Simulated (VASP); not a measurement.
# CaMg (P-3m1) in VASP: further runs

CaMg is run at these levels: PBEsol; tasks: single point, relaxation of cell and atoms.

Program: VASP 6.6.1. These are calculated values, not measurements. Logs are shortened: lines on timing, memory, paths and dates and some standing lists are left out, and cuts for length are marked.

### 1 The cell of the first run

Symmetry: P-3m1, No. 164, trigonal system. Conventional cell: a = 3.607 Å, b = 3.607 Å, c = 11.252 Å, α = 90.00°, β = 90.00°, γ = 120.00°. Ca (site symmetry 3m) has 3 Mg at 3.47 Å and 9 Ca at 3.61 to 3.83 Å within 4.6 Å. Within 4.3 Å of Mg (site symmetry 3m) lie 9 Mg at 3.24 to 3.61 Å and 3 Ca at 3.47 Å.

### 2 Single point, PBEsol

The input, INCAR:

```
ALGO = Normal
EDIFF = 1E-6
ENCUT = 520
GGA = PS
ISIF = 2
ISMEAR = -1
LASPH = T
LCHARG = F
LREAL = F
LWAVE = F
NBANDS = 20
NELM = 60
PREC = Accurate
SIGMA = 0.02
```

The input, KPOINTS:

```
k-points
0
Gamma
  7 7 2
```

The input, POSCAR:

```
CaMg
1.0
    3.6065466149      0.0000028628      0.0000000000
   -1.8032757867      3.1233595570      0.0000000000
    0.0000000000      0.0000000000     11.2520991252
Ca Mg
2 2
Direct
    0.6666666667      0.3333333333      0.6426272599
    0.3333333333      0.6666666667      0.3573727401
    0.3333333333      0.6666666667      0.8896159259
    0.6666666667      0.3333333333      0.1103840741
```

Potentials or basis: VASP PAW PBE potentials, release 64 (Ca_sv, Mg).

Started as:

```console
$ cat potpaw_PBE.64/Ca_sv/POTCAR potpaw_PBE.64/Mg/POTCAR > POTCAR
$ mpirun -np 1 vasp_std > vasp.out
```

OUTCAR:

```text
EDIFF = 1E-6
   ENCUT = 520
   GGA = PS
   ISIF = 2
   ISMEAR = -1
   LASPH = T
   LREAL = F
   NELM = 60
   PREC = Accurate

 ion  position               nearest neighbor table
   1  0.667  0.333  0.643-
   2  0.333  0.667  0.357-
   3  0.333  0.667  0.890-   4 3.24   4 3.24   4 3.24
   4  0.667  0.333  0.110-   3 3.24   3 3.24   3 3.24

  LATTYP: Found a hexagonal cell.
 ALAT       =     3.6065466149
 C/A-ratio  =     3.1199095220

  Lattice vectors:

 A1 = (   3.6065466149,   0.0000028628,   0.0000000000)
 A2 = (  -1.8032757867,   3.1233595570,   0.0000000000)
 A3 = (   0.0000000000,   0.0000000000,  11.2520991252)

Analysis of symmetry for initial positions (statically):
=====================================================================
 Subroutine PRICEL returns:
 Original cell was already a primitive cell.

 Routine SETGRP: Setting up the symmetry group for a
 hexagonal supercell.

 Subroutine GETGRP returns: Found 12 space group operations
 (whereof 12 operations were pure point group operations)
 out of a pool of 24 trial point group operations.

The static configuration has the point symmetry D_3d.

Analysis of symmetry for dynamics (positions and initial velocities):
=====================================================================
 Subroutine PRICEL returns:
 Original cell was already a primitive cell.

 Routine SETGRP: Setting up the symmetry group for a
 hexagonal supercell.

 Subroutine GETGRP returns: Found 12 space group operations
 (whereof 12 operations were pure point group operations)
 out of a pool of 24 trial point group operations.

The dynamic configuration has the point symmetry D_3d.

 Subroutine INISYM returns: Found 12 space group operations
 (whereof 12 operations are pure point group operations),
 and found     1 'primitive' translations

----------------------------------------------------------------------------------------

                                     Primitive cell

  volume of cell :     126.7498

  direct lattice vectors                    reciprocal lattice vectors
     3.606546615  0.000002863  0.000000000     0.277273428  0.160084182  0.000000000
    -1.803275787  3.123359557  0.000000000    -0.000000254  0.320167923  0.000000000
     0.000000000  0.000000000 11.252099125     0.000000000  0.000000000  0.088872306

  length of vectors
     3.606546615  3.606546615 11.252099125     0.320167923  0.320167923  0.088872306

  position of ions in fractional coordinates (direct lattice)
     0.666666667  0.333333333  0.642627260
     0.333333333  0.666666667  0.357372740
     0.333333333  0.666666667  0.889615926
     0.666666667  0.333333333  0.110384074

  ion indices of the primitive-cell ions
   primitive index   ion index
                 1           1
                 2           2
                 3           3
                 4           4

----------------------------------------------------------------------------------------

 KPOINTS: k-points

Automatic generation of k-mesh.
 Grid dimensions read from file:
 generate k-points for:    7    7    2

 Generating k-lattice:

  Cartesian coordinates                     Fractional coordinates (reciprocal lattice)
     0.039610490  0.022869169  0.000000000     0.142857143  0.000000000  0.000000000
    -0.000000036  0.045738275  0.000000000     0.000000000  0.142857143  0.000000000
     0.000000000  0.000000000  0.044436153     0.000000000  0.000000000  0.500000000

  Length of vectors
     0.045738275  0.045738275  0.044436153

  Shift w.r.t. Gamma in fractional coordinates (k-lattice)
     0.000000000  0.000000000  0.000000000

 Subroutine IBZKPT returns following result:
 ===========================================

 Found     16 irreducible k-points:

 Following reciprocal coordinates:
            Coordinates               Weight
  0.000000  0.000000  0.000000      1.000000
  0.142857 -0.000000  0.000000      6.000000
  0.285714  0.000000  0.000000      6.000000
  0.428571  0.000000  0.000000      6.000000
  0.142857  0.142857  0.000000      6.000000
  0.285714  0.142857  0.000000     12.000000
[... 8 lines left out ...]
  0.428571  0.142857  0.500000      6.000000
  0.285714  0.285714  0.500000      6.000000
   k-points           NKPTS =     16   k-points in BZ     NKDIM =     16   number of bands    NBANDS=     20
   number of dos      NEDOS =    301   number of ions     NIONS =      4
   total plane-waves  NPLWV =  65856
   dimension x,y,z NGX =    28 NGY =   28 NGZ =   84
   dimension x,y,z NGXF=    56 NGYF=   56 NGZF=  168
   ions per type =               2   2
   NGX,Y,Z   is equivalent  to a cutoff of  12.91, 12.91, 12.41 a.u.
   NGXF,Y,Z  is equivalent  to a cutoff of  25.81, 25.81, 24.82 a.u.
 SYSTEM =  unknown system
   PREC   = accura    normal or accurate (medium, high low for compatibility)
   ISTART =      0    job   : 0-new  1-cont  2-samecut
   ICHARG =      2    charge: 1-file 2-atom 10-const
   ISPIN  =      1    spin polarized calculation?
   LNONCOLLINEAR =      F non collinear calculations
   LSORBIT =      F    spin-orbit coupling
   LASPH  =      T    aspherical Exc in radial PAW
   ENCUT  =  520.0 eV  38.22 Ry    6.18 a.u.   6.71  6.71 20.92*2*pi/ulx,y,z
   NELM   =     60;   NELMIN=  2; NELMDL= -5     # of ELM steps
   EDIFF  = 0.1E-05   stopping-criterion for ELM
   LREAL  =      F    real-space projection
   EDIFFG = 0.1E-04   stopping-criterion for IOM
   NSW    =      0    number of steps for IOM
   IBRION =     -1    ionic relax: 0-MD 1-quasi-New 2-CG
   NFREE  =      0    steps in history (QN), initial steepest desc. (CG)
   ISIF   =      2    stress and relaxation
   ISYM   =      2    0-nonsym 1-usesym 2-fastsym
   POTIM  = 0.5000    time-step for ionic-motion
   TEBEG  =    0.0;   TEEND  =   0.0 temperature during run
   PSTRESS=    0.0 pullay stress
   NELECT =      24.0000    total number of electrons
   NUPDOWN=      -1.0000    fix difference up-down
   EMIN   =  10.00;   EMAX   =-10.00  energy-range for DOS
   EFERMI =   0.00;   METHOD = LEGACY
   ISMEAR =    -1;   SIGMA  =   0.02  broadening in eV -4-tet -1-fermi 0-gaus
   EFERMI_NEDOS =   21; number of points for ismear=-14 and -15
   IALGO  =     38    algorithm
   IMIX   =      4    mixing-type and parameters
     AMIX     =   0.40;   BMIX     =  1.00
     AMIX_MAG =   1.60;   BMIX_MAG =  1.00
  volume/ion in A,a.u.               =      31.69       213.84
  Fermi-wavevector in a.u.,A,eV,Ry     =   0.940076  1.776485 12.024044  0.883742
  Thomas-Fermi vector in A             =   2.067451
   LORBIT       =      0    0 simple, 1 ext, 2 COOP (PROOUT), +10 PAW based schemes
   GGA     = PS    functional components
   LHFCALC =     F    Hartree Fock is set to
   AEXX    =    0.0000 exact exchange contribution
   IVDW    =     0    specifies the selected vdW correction
   LEPSILON=     F    determine dielectric tensor
   LRPA    =     F    only Hartree local field effects (RPA)
 non-spin polarized calculation
  energy-cutoff  :      520.00
  volume of cell :      126.75
 maximum number of plane-waves:      3462
 NGX is ok and might be reduce to    28
   NGX = 13   NGY = 13   NGZ = 41

 number of electron      23.9999999 magnetization

 Free energy of the ion-electron system (eV)
  ---------------------------------------------------
  ext. energy  EPLUGINS =         0.00000000
  ---------------------------------------------------
  free energy    TOTEN  =        -7.37325043 eV

  energy without entropy =       -7.36621230  energy(sigma->0) =       -7.36973137

 E-fermi :   2.1368     XC(G=0):  -8.1811

 val. band max:        2.1219471511   @ k =   0.2857   0.2857   0.0000
 cond. band min:       2.1501533688   @ k =   0.4286   0.0000   0.0000
 fundamental gap:      0.0282062177
 Fermi energy:         2.1368346652

 k-point     1 :       0.0000    0.0000    0.0000
  band No.  band energies     occupation
      1     -39.2295      2.00000
      2     -39.2199      2.00000
      3     -20.3511      2.00000
      4     -20.2531      2.00000
      5     -20.2090      2.00000
      6     -20.2090      2.00000
[... 12 lines left out ...]
     19       5.9145      0.00000
     20       6.0614      0.00000

 k-point     2 :       0.1429   -0.0000    0.0000
  band No.  band energies     occupation
      1     -39.2239      2.00000
      2     -39.2152      2.00000
      3     -20.3408      2.00000
      4     -20.2652      2.00000
      5     -20.2463      2.00000
      6     -20.2410      2.00000
[... 12 lines left out ...]
     19       5.2999      0.00000
     20       5.8680      0.00000

 k-point     3 :       0.2857    0.0000    0.0000
  band No.  band energies     occupation
      1     -39.2111      2.00000
      2     -39.2047      2.00000
      3     -20.3664      2.00000
      4     -20.3584      2.00000
      5     -20.3042      2.00000
      6     -20.2471      2.00000
[... 12 lines left out ...]
     19       5.4211      0.00000
     20       5.8373      0.00000

 k-point     4 :       0.4286    0.0000    0.0000
  band No.  band energies     occupation
      1     -39.2004      2.00000
      2     -39.1967      2.00000
      3     -20.4492      2.00000
      4     -20.4367      2.00000
      5     -20.2810      2.00000
      6     -20.2677      2.00000
[... 12 lines left out ...]
     19       5.1935      0.00000
     20       5.9881      0.00000

 k-point     5 :       0.1429    0.1429    0.0000
  band No.  band energies     occupation
      1     -39.2147      2.00000
      2     -39.2075      2.00000
      3     -20.3365      2.00000
      4     -20.3269      2.00000
      5     -20.3038      2.00000
      6     -20.2441      2.00000
[... 12 lines left out ...]
     19       5.5315      0.00000
     20       5.7681      0.00000
[... 169 lines left out ...]
      6     -20.2441      2.00000
[... 12 lines left out ...]
     19       5.4847      0.00000
     20       5.6650      0.00000

 k-point    14 :       0.2857    0.1429    0.5000
  band No.  band energies     occupation
      1     -39.2029      2.00000
      2     -39.1984      2.00000
      3     -20.4093      2.00000
      4     -20.4008      2.00000
      5     -20.2924      2.00000
      6     -20.2794      2.00000
[... 12 lines left out ...]
     19       5.0198      0.00000
     20       5.1616      0.00000

 k-point    15 :       0.4286    0.1429    0.5000
  band No.  band energies     occupation
      1     -39.1972      2.00000
      2     -39.1947      2.00000
      3     -20.4455      2.00000
      4     -20.4329      2.00000
      5     -20.3015      2.00000
      6     -20.2873      2.00000
[... 12 lines left out ...]
     19       4.9663      0.00000
     20       4.9810      0.00000

 k-point    16 :       0.2857    0.2857    0.5000
  band No.  band energies     occupation
      1     -39.1957      2.00000
      2     -39.1939      2.00000
      3     -20.4104      2.00000
      4     -20.4023      2.00000
      5     -20.3469      2.00000
      6     -20.3335      2.00000
[... 12 lines left out ...]
     19       4.6948      0.00000
     20       4.7440      0.00000

------------------------ aborting loop because EDIFF is reached ----------------------------------------

  FORCE on cell =-STRESS in cart. coord.  units (eV):
  Direction    XX          YY          ZZ          XY          YZ          ZX
  --------------------------------------------------------------------------------------
  -------------------------------------------------------------------------------------
  Total       -0.0150298     -0.0150298      0.0128462     -0.0000000     -0.0000000     -0.0000000
  in kB       -0.1899837     -0.1899837      0.1623818     -0.0000000     -0.0000000     -0.0000000
  external PRESSURE =      -0.0725285 kB  Pullay stress =       0.0000000 kB

 VOLUME and BASIS-vectors are now :
 -----------------------------------------------------------------------------
  energy-cutoff  :      520.00
  volume of cell :      126.75
      direct lattice vectors                 reciprocal lattice vectors
     3.606546615  0.000002863  0.000000000     0.277273428  0.160084182  0.000000000
    -1.803275787  3.123359557  0.000000000    -0.000000254  0.320167923  0.000000000
     0.000000000  0.000000000 11.252099125     0.000000000  0.000000000  0.088872306

 POSITION                                       TOTAL-FORCE (eV/Angst)
 -----------------------------------------------------------------------------------
      1.80327      1.04112      7.23091        -0.000000      0.000000      0.002426
     -0.00000      2.08224      4.02119        -0.000000     -0.000000     -0.002426
     -0.00000      2.08224     10.01005         0.000000     -0.000000     -0.000511
      1.80327      1.04112      1.24205         0.000000      0.000000      0.000511
 -----------------------------------------------------------------------------------
    total drift:                                0.000000     -0.000000      0.000000

  FREE ENERGIE OF THE ION-ELECTRON SYSTEM (eV)
  ---------------------------------------------------
  free  energy   TOTEN  =        -7.3732504343 eV

  energy  without entropy=       -7.3662123013  energy(sigma->0) =       -7.36973137
```

It took 28 s on 1 thread of AMD EPYC 7R13 (Zen 3), shared host; peak memory 0.22 GiB.

What came out:

- Free energy: -7.3733 eV
- Pressure: 0.0 GPa
- Band gap on the k mesh: zero (bands 12 and 13 overlap by 0.61 eV)

Forces in eV/Å, atoms in the order of the input:
```
Ca   0.000  0.000  0.002
Ca   0.000  0.000 -0.002
Mg   0.000  0.000 -0.001
Mg   0.000  0.000  0.001
```

Levels at points of the mesh, in eV from the Fermi level:
| k point | band 10 | band 11 | band 12 | band 13 | band 14 | band 15 |
| --- | --- | --- | --- | --- | --- | --- |
| (0.00, 0.00, 0.00) | -3.90 | -3.53 | -0.85 | -0.35 | 1.74 | 2.69 |
| (0.00, 0.00, 0.50) | -4.36 | -2.32 | -2.29 | 0.69 | 1.29 | 2.69 |

Caveat: the PAW data sets were made with another functional, which shifts forces and pressure a little.

### 3 Relaxation of cell and atoms, PBEsol

This run uses another cell than the first one, of 32.46 Å³/atom.

The input, INCAR:

```
SYSTEM = CaMg
PREC     = Accurate       ! precision mode
ENCUT    = 600            ! plane-wave cutoff, eV
EDIFF    = 1E-6           ! SCF threshold, eV
ISMEAR   = -1             ! smearing method
SIGMA    = 0.02           ! smearing width, eV
LREAL    = .FALSE.        ! projectors in reciprocal space
LASPH    = .TRUE.         ! aspherical terms in the spheres
NELM     = 100            ! most SCF steps
ALGO     = Normal         ! electronic algorithm
ISIF     = 3              ! what is computed and relaxed
LWAVE    = .FALSE.        ! write WAVECAR
LCHARG   = .FALSE.        ! write CHGCAR
GGA      = PS             ! functional
IBRION   = 2              ! ionic algorithm
NSW      = 60             ! ionic steps
EDIFFG   = -0.01          ! ionic threshold
```

The input, KPOINTS:

```
regular mesh
0
G
  7 7 2
  0 0 0
```

The input, POSCAR:

```
CaMg
1.0
    3.6366900000      0.0000000000      0.0000000000
   -1.8183500000      3.1494700000      0.0000000000
    0.0000000000      0.0000000000     11.3356000000
Ca Mg
2 2
Direct
    0.6666666667      0.3333333333      0.6430200000
    0.3333333333      0.6666666667      0.3569800000
    0.3333333333      0.6666666667      0.8874600000
    0.6666666667      0.3333333333      0.1125400000
```

Potentials or basis: VASP PAW PBE potentials, release 64 (Ca_sv, Mg).

Started as:

```console
$ cat potpaw_PBE.64/Ca_sv/POTCAR potpaw_PBE.64/Mg/POTCAR > POTCAR
$ mpirun -np 1 vasp_std > vasp.out
```

Run time: 1.7 min. Hardware: 1 thread of AMD EPYC 7R13 (Zen 3), shared host; peak memory 0.28 GiB.

The run converged. Its results:

* Free energy: -7.3740 eV
* Relaxed volume: 31.65 Å³/atom
* Relaxed cell: a = 3.598 Å, b = 3.598 Å, c = 11.293 Å, α = 90.00°, β = 90.00°, γ = 120.00°
* Space group after relaxing (to 0.1 Å): P-3m1 (No. 164)
* Energy gained by relaxing: 1.9 meV/atom
* Ionic steps: 5
* Pressure after relaxing: 0.0 GPa
* Largest force after relaxing: 0.004 eV/Å
* Band gap on the k mesh: zero (bands 12 and 13 overlap by 0.63 eV)

Forces in eV/Å, atoms in the order of the input:
```
Ca   0.000  0.000  0.002
Ca   0.000  0.000 -0.002
Mg   0.000  0.000 -0.004
Mg   0.000  0.000  0.004
```

Step by step:
```tsv
step	energy change (eV)	largest force (eV/Å)	pressure (GPa)	volume (Å³)
1	0.0000	0.0887	-0.51	129.83
2	-0.0051	0.0735	-0.19	127.89
3	-0.0062	0.0617	0.05	126.54
4	-0.0068	0.0425	0.03	126.56
5	-0.0074	0.0040	0.00	126.60
```

Final structure:
```
CELL_PARAMETERS angstrom
3.59788 0.00000 0.00000
-1.79894 3.11586 0.00000
0.00000 0.00000 11.29330
ATOMIC_POSITIONS crystal
Ca 0.66667 0.33333 0.64230
Ca 0.33333 0.66667 0.35770
Mg 0.33333 0.66667 0.88925
Mg 0.66667 0.33333 0.11075
```

Levels at points of the mesh, in eV from the Fermi level:
| k point | band 10 | band 11 | band 12 | band 13 | band 14 | band 15 |
| --- | --- | --- | --- | --- | --- | --- |
| (0.00, 0.00, 0.00) | -3.91 | -3.54 | -0.88 | -0.38 | 1.72 | 2.70 |
| (0.00, 0.00, 0.50) | -4.37 | -2.34 | -2.31 | 0.65 | 1.27 | 2.70 |

Caveat: the PAW data sets were made with another functional, which shifts forces and pressure a little.
